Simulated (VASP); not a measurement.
# Ta₂N: relaxation of the cell

Ta₂N, P-3m1 (no. 164), 3 atoms in the cell. R2SCAN; PAW potentials Ta_pv, N (PBE set).

## Input

INCAR.step1:
```
ALGO = Normal
EDIFF = 1E-8
EDIFFG = -0.005
ENCUT = 720
IBRION = 2
ISIF = 3
ISMEAR = 1
KPAR = 4
LASPH = True
LCHARG = False
LMIXTAU = True
LREAL = False
LWAVE = False
METAGGA = R2SCAN
NELM = 120
NSW = 60
PREC = Accurate
SIGMA = 0.1
```

INCAR.step2, as INCAR.step1 but for:
```
- EDIFFG = -0.005
- IBRION = 2
+ EDIFFG = -0.001
+ IBRION = 1
```

KPOINTS:
```
k-points
0
Gamma
  15 15 9
```

POSCAR.step1:
```
Ta2N
1.0
    3.1128615060      0.0000000000      0.0000000000
   -1.5564307530      2.6958171426      0.0000000000
    0.0000000000      0.0000000000      4.8698410000
Ta N
2 1
Direct
    0.3333333333      0.6666666667      0.2547110000
    0.6666666667      0.3333333333      0.7452890000
    0.0000000000      0.0000000000      0.0000000000
```

Commands (each step's output is kept before the next begins):
```
cat potpaw_PBE.64/Ta_pv/POTCAR potpaw_PBE.64/N/POTCAR > POTCAR
cp INCAR.step1 INCAR
cp POSCAR.step1 POSCAR
mpirun -np 4 vasp_std > vasp.out
cp CONTCAR POSCAR
cp INCAR.step2 INCAR
mpirun -np 4 vasp_std > vasp.out
```

## Result

- Volume (A^3): 40.192
- Pressure left (GPa): 0.00
- Ionic steps: 11
- SCF steps in all: 158

Ionic steps:

| Step | Energy (eV) | Largest force (eV/A) | Volume (A^3/atom) | Pressure (GPa) | SCF steps |
|---|---|---|---|---|---|
| 1 | -109.01939 | 0.1104 | 13.6221 | -4.31 | 21 |
| 2 | -108.97802 | 0.3678 | 12.9117 | 12.28 | 19 |
| 3 | -109.02984 | 0.1928 | 13.3977 | 0.44 | 18 |
| 4 | -109.03404 | 0.0079 | 13.3930 | 0.14 | 15 |
| 5 | -109.03418 | 0.0316 | 13.3920 | 0.09 | 10 |
| 6 | -109.03418 | 0.0361 | 13.3918 | 0.08 | 10 |
| 7 | -109.03426 | 0.0033 | 13.4033 | -0.12 | 11 |
| 8 | -109.03427 | 0.0047 | 13.4010 | -0.08 | 9 |
| 9 | -109.03426 | 0.0088 | 13.3902 | 0.17 | 12 |
| 10 | -109.03427 | 0.0000 | 13.3972 | 0.01 | 11 |
| 11 | -109.03404 | 0.0000 | 13.3972 | 0.00 | 22 |

The volume after each pass is 13.3972, 13.3972 A^3/atom.

VASP 6.6.1 took 1501 s on 4 cores (AMD EPYC 9R45 (Zen 5)), a shared host.
